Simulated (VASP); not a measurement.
# BiSbPd2 (P-6m2) in VASP: single point with r2SCAN

Aim: the single point of BiSbPd2 with r2SCAN.

All numbers are computed with VASP 6.6.1; they aren't measurements. Logs are shortened: lines on timing, memory, paths and dates and some standing lists are left out, and cuts for length are marked.

### Step 1. The cell of the first run

It takes space group P-6m2 (No. 187, hexagonal). Conventional cell: a = 4.190 Å, b = 4.190 Å, c = 5.693 Å, α = 90.00°, β = 90.00°, γ = 120.00°. Bi (site symmetry -6m2) has 6 Pd at 2.83 Å and 6 Sb at 3.74 Å within 3.8 Å. Within 3.7 Å of Pd (site symmetry 3m) lie 2 Pd at 2.77 to 2.92 Å and 3 Sb at 2.79 Å and 3 Bi at 2.83 Å. Sb (site symmetry -6m2) has 6 Pd at 2.79 Å and 6 Bi at 3.74 Å within 3.8 Å.

### Step 2. Single point, r2SCAN

POSCAR reads:

```
BiSbPd2
1.0
    4.1900856528      0.0000000000      0.0000000000
   -2.0950428264      3.6287206194      0.0000000000
    0.0000000000      0.0000000000      5.6925018880
Bi Pd Sb
1 2 1
Direct
    0.0000000000      0.0000000000      0.5000000000
    0.3333333333      0.6666666667      0.7565121900
    0.3333333333      0.6666666667      0.2434878100
    0.6666666667      0.3333333333      0.0000000000
```

INCAR.step1 reads:

```
SYSTEM = BiSbPd2
ALGO = Normal
EDIFF = 1E-4
ENCUT = 520
GGA = PE
ISMEAR = 0
LASPH = .TRUE.
LCHARG = .FALSE.
LREAL = .FALSE.
LWAVE = .TRUE.
NBANDS = 28
NELM = 80
PREC = Accurate
SIGMA = 0.05
```

INCAR.step2 reads:

```
SYSTEM = BiSbPd2
ALGO = Normal
EDIFF = 1E-7
ENCUT = 520
ISIF = 2
ISMEAR = 0
ISTART = 1
LASPH = .TRUE.
LCHARG = .FALSE.
LMIXTAU = .TRUE.
LREAL = .FALSE.
LWAVE = .FALSE.
METAGGA = R2SCAN
NBANDS = 28
NELM = 80
PREC = Accurate
SIGMA = 0.05
```

KPOINTS reads:

```
k-points
0
G
  10 10 6
  0 0 0
```

Potentials or basis: VASP PAW PBE potentials, release 64 (Bi_d, Pd, Sb).

On the command line:

```console
> cat potpaw_PBE.64/Bi_d/POTCAR potpaw_PBE.64/Pd/POTCAR potpaw_PBE.64/Sb/POTCAR > POTCAR
> cp INCAR.step1 INCAR
> mpirun -np 1 vasp_std > vasp.out
> cp INCAR.step2 INCAR
> mpirun -np 1 vasp_std > vasp.out
```

OUTCAR:

```text
SYSTEM = BiSbPd2
   EDIFF = 1E-7
   ENCUT = 520
   ISIF = 2
   ISMEAR = 0
   ISTART = 1
   LASPH = .TRUE.
   LREAL = .FALSE.
   METAGGA = R2SCAN
   NELM = 80
   PREC = Accurate

 ion  position               nearest neighbor table
   1  0.000  0.000  0.500-   2 2.83   3 2.83   2 2.83   3 2.83   2 2.83   3 2.83   4 3.74   4 3.74
                             4 3.74   4 3.74   4 3.74   4 3.74
   2  0.333  0.667  0.757-   3 2.77   4 2.79   4 2.79   4 2.79   1 2.83   1 2.83   1 2.83   3 2.92

   3  0.333  0.667  0.243-   2 2.77   4 2.79   4 2.79   4 2.79   1 2.83   1 2.83   1 2.83   2 2.92

   4  0.667  0.333  0.000-   2 2.79   3 2.79   2 2.79   3 2.79   2 2.79   3 2.79   1 3.74   1 3.74
                             1 3.74   1 3.74   1 3.74   1 3.74

  LATTYP: Found a hexagonal cell.
 ALAT       =     4.1900856528
 C/A-ratio  =     1.3585645640

  Lattice vectors:

 A1 = (   4.1900856528,   0.0000000000,   0.0000000000)
 A2 = (  -2.0950428264,   3.6287206194,   0.0000000000)
 A3 = (   0.0000000000,   0.0000000000,   5.6925018880)

Analysis of symmetry for initial positions (statically):
=====================================================================
 Subroutine PRICEL returns:
 Original cell was already a primitive cell.

 Routine SETGRP: Setting up the symmetry group for a
 hexagonal supercell.

 Subroutine GETGRP returns: Found 12 space group operations
 (whereof 12 operations were pure point group operations)
 out of a pool of 24 trial point group operations.

The static configuration has the point symmetry D_3h.

Analysis of symmetry for dynamics (positions and initial velocities):
=====================================================================
 Subroutine PRICEL returns:
 Original cell was already a primitive cell.

 Routine SETGRP: Setting up the symmetry group for a
 hexagonal supercell.

 Subroutine GETGRP returns: Found 12 space group operations
 (whereof 12 operations were pure point group operations)
 out of a pool of 24 trial point group operations.

The dynamic configuration has the point symmetry D_3h.

 Subroutine INISYM returns: Found 12 space group operations
 (whereof 12 operations are pure point group operations),
 and found     1 'primitive' translations

----------------------------------------------------------------------------------------

                                     Primitive cell

  volume of cell :      86.5525
[... 87 lines left out ...]
   ISPIN  =      1    spin polarized calculation?
   LNONCOLLINEAR =      F non collinear calculations
   LSORBIT =      F    spin-orbit coupling
   LASPH  =      T    aspherical Exc in radial PAW
   ENCUT  =  520.0 eV  38.22 Ry    6.18 a.u.   7.79  7.79 10.58*2*pi/ulx,y,z
   NELM   =     80;   NELMIN=  2; NELMDL=  0     # of ELM steps
   EDIFF  = 0.1E-06   stopping-criterion for ELM
   LREAL  =      F    real-space projection
   EDIFFG = 0.1E-05   stopping-criterion for IOM
   NSW    =      0    number of steps for IOM
   IBRION =     -1    ionic relax: 0-MD 1-quasi-New 2-CG
   NFREE  =      0    steps in history (QN), initial steepest desc. (CG)
   ISIF   =      2    stress and relaxation
   ISYM   =      2    0-nonsym 1-usesym 2-fastsym
   POTIM  = 0.5000    time-step for ionic-motion
   TEBEG  =    0.0;   TEEND  =   0.0 temperature during run
   PSTRESS=    0.0 pullay stress
   NELECT =      40.0000    total number of electrons
   NUPDOWN=      -1.0000    fix difference up-down
   EMIN   =  10.00;   EMAX   =-10.00  energy-range for DOS
   EFERMI =   0.00;   METHOD = LEGACY
   ISMEAR =     0;   SIGMA  =   0.05  broadening in eV -4-tet -1-fermi 0-gaus
   EFERMI_NEDOS =   21; number of points for ismear=-14 and -15
   IALGO  =     38    algorithm
   IMIX   =      4    mixing-type and parameters
     AMIX     =   0.40;   BMIX     =  1.00
     AMIX_MAG =   1.60;   BMIX_MAG =  1.00
  volume/ion in A,a.u.               =      21.64       146.02
  Fermi-wavevector in a.u.,A,eV,Ry     =   1.265712  2.391849 21.796905  1.602027
  Thomas-Fermi vector in A             =   2.398951
   LORBIT       =      0    0 simple, 1 ext, 2 COOP (PROOUT), +10 PAW based schemes
   METAGGA = R2SCAN    functional components
   LHFCALC =     F    Hartree Fock is set to
   AEXX    =    0.0000 exact exchange contribution
   IVDW    =     0    specifies the selected vdW correction
   LEPSILON=     F    determine dielectric tensor
   LRPA    =     F    only Hartree local field effects (RPA)
 non-spin polarized calculation
 Gauss-broadening in eV      SIGMA  =   0.05
  energy-cutoff  :      520.00
  volume of cell :       86.55
 maximum number of plane-waves:      2350
 NGX is ok and might be reduce to    32
   NGX = 15   NGY = 15   NGZ = 21

 number of electron      40.0000008 magnetization

 Free energy of the ion-electron system (eV)
  ---------------------------------------------------
  ext. energy  EPLUGINS =         0.00000000
  ---------------------------------------------------
  free energy    TOTEN  =      -131.53839079 eV

  energy without entropy =     -131.53620299  energy(sigma->0) =     -131.53729689

 E-fermi :   8.8070     XC(G=0): -11.9879

 val. band max:        8.7995175722   @ k =   0.4000   0.2000   0.0000
 cond. band min:       8.8773125718   @ k =   0.4000   0.1000   0.1667
 fundamental gap:      0.0777949996
 Fermi energy:         8.8070258476

 k-point     1 :       0.0000    0.0000    0.0000
  band No.  band energies     occupation
      1     -14.7734      2.00000
      2     -14.7734      2.00000
      3     -14.7612      2.00000
      4     -14.7599      2.00000
      5     -14.7599      2.00000
      6      -4.0990      2.00000
[... 733 lines left out ...]
     27      17.5850      0.00000
     28      18.7859      0.00000

 [... further k-points ...]
[... 5 lines left out ...]
  --------------------------------------------------------------------------------------
  -------------------------------------------------------------------------------------
  Total       -0.0473101     -0.0473101      0.2390131      0.0000000      0.0000000      0.0000000
  in kB       -0.8757590     -0.8757590      4.4243833      0.0000000      0.0000000      0.0000000
  external PRESSURE =       0.8909551 kB  Pullay stress =       0.0000000 kB

 VOLUME and BASIS-vectors are now :
 -----------------------------------------------------------------------------
  energy-cutoff  :      520.00
  volume of cell :       86.55
      direct lattice vectors                 reciprocal lattice vectors
     4.190085653  0.000000000  0.000000000     0.238658606  0.137789610  0.000000000
    -2.095042826  3.628720619  0.000000000     0.000000000  0.275579221  0.000000000
     0.000000000  0.000000000  5.692501888     0.000000000  0.000000000  0.175669683

 POSITION                                       TOTAL-FORCE (eV/Angst)
 -----------------------------------------------------------------------------------
      0.00000      0.00000      2.84625        -0.000000      0.000000      0.000000
     -0.00000      2.41915      4.30645         0.000000      0.000000      0.025226
     -0.00000      2.41915      1.38605        -0.000000     -0.000000     -0.025226
      2.09504      1.20957      0.00000        -0.000000      0.000000      0.000000
 -----------------------------------------------------------------------------------
    total drift:                                0.000000     -0.000000     -0.000000

  FREE ENERGIE OF THE ION-ELECTRON SYSTEM (eV)
  ---------------------------------------------------
  free  energy   TOTEN  =      -131.5383907931 eV

  energy  without entropy=     -131.5362029917  energy(sigma->0) =     -131.53729689
```

OUTCAR.step1:

```text
SYSTEM = BiSbPd2
   EDIFF = 1E-4
   ENCUT = 520
   GGA = PE
   ISMEAR = 0
   LASPH = .TRUE.
   LREAL = .FALSE.
   NELM = 80
[... 976 lines left out ...]
     -0.00000      2.41915      4.30645         0.000000      0.000000      0.031991
     -0.00000      2.41915      1.38605         0.000000      0.000000     -0.031991
      2.09504      1.20957      0.00000         0.000000      0.000000      0.000000
 -----------------------------------------------------------------------------------
    total drift:                               -0.000000      0.000000     -0.000000

  FREE ENERGIE OF THE ION-ELECTRON SYSTEM (eV)
  ---------------------------------------------------
  free  energy   TOTEN  =       -19.8885563163 eV

  energy  without entropy=      -19.8856291955  energy(sigma->0) =      -19.88709276
```

Run time: 10 min. Hardware: 1 thread of AMD EPYC 7R43 (Zen 3), shared host; peak memory 0.27 GiB.

What came out:

```
Free energy            : -131.5384 eV
Pressure               : 0.1 GPa
Largest force          : 0.025 eV/Å
Band gap on the k mesh : zero (bands 20 and 21 overlap by 3.76 eV)
```

Forces on the atoms (eV/Å):
```
Bi   0.000  0.000  0.000
Pd   0.000  0.000  0.025
Pd   0.000  0.000 -0.025
Sb   0.000  0.000  0.000
```

Caveat: the PAW data sets were made with another functional, which shifts forces and pressure a little; spin-orbit coupling is left out, which moves the levels of the heavy elements.
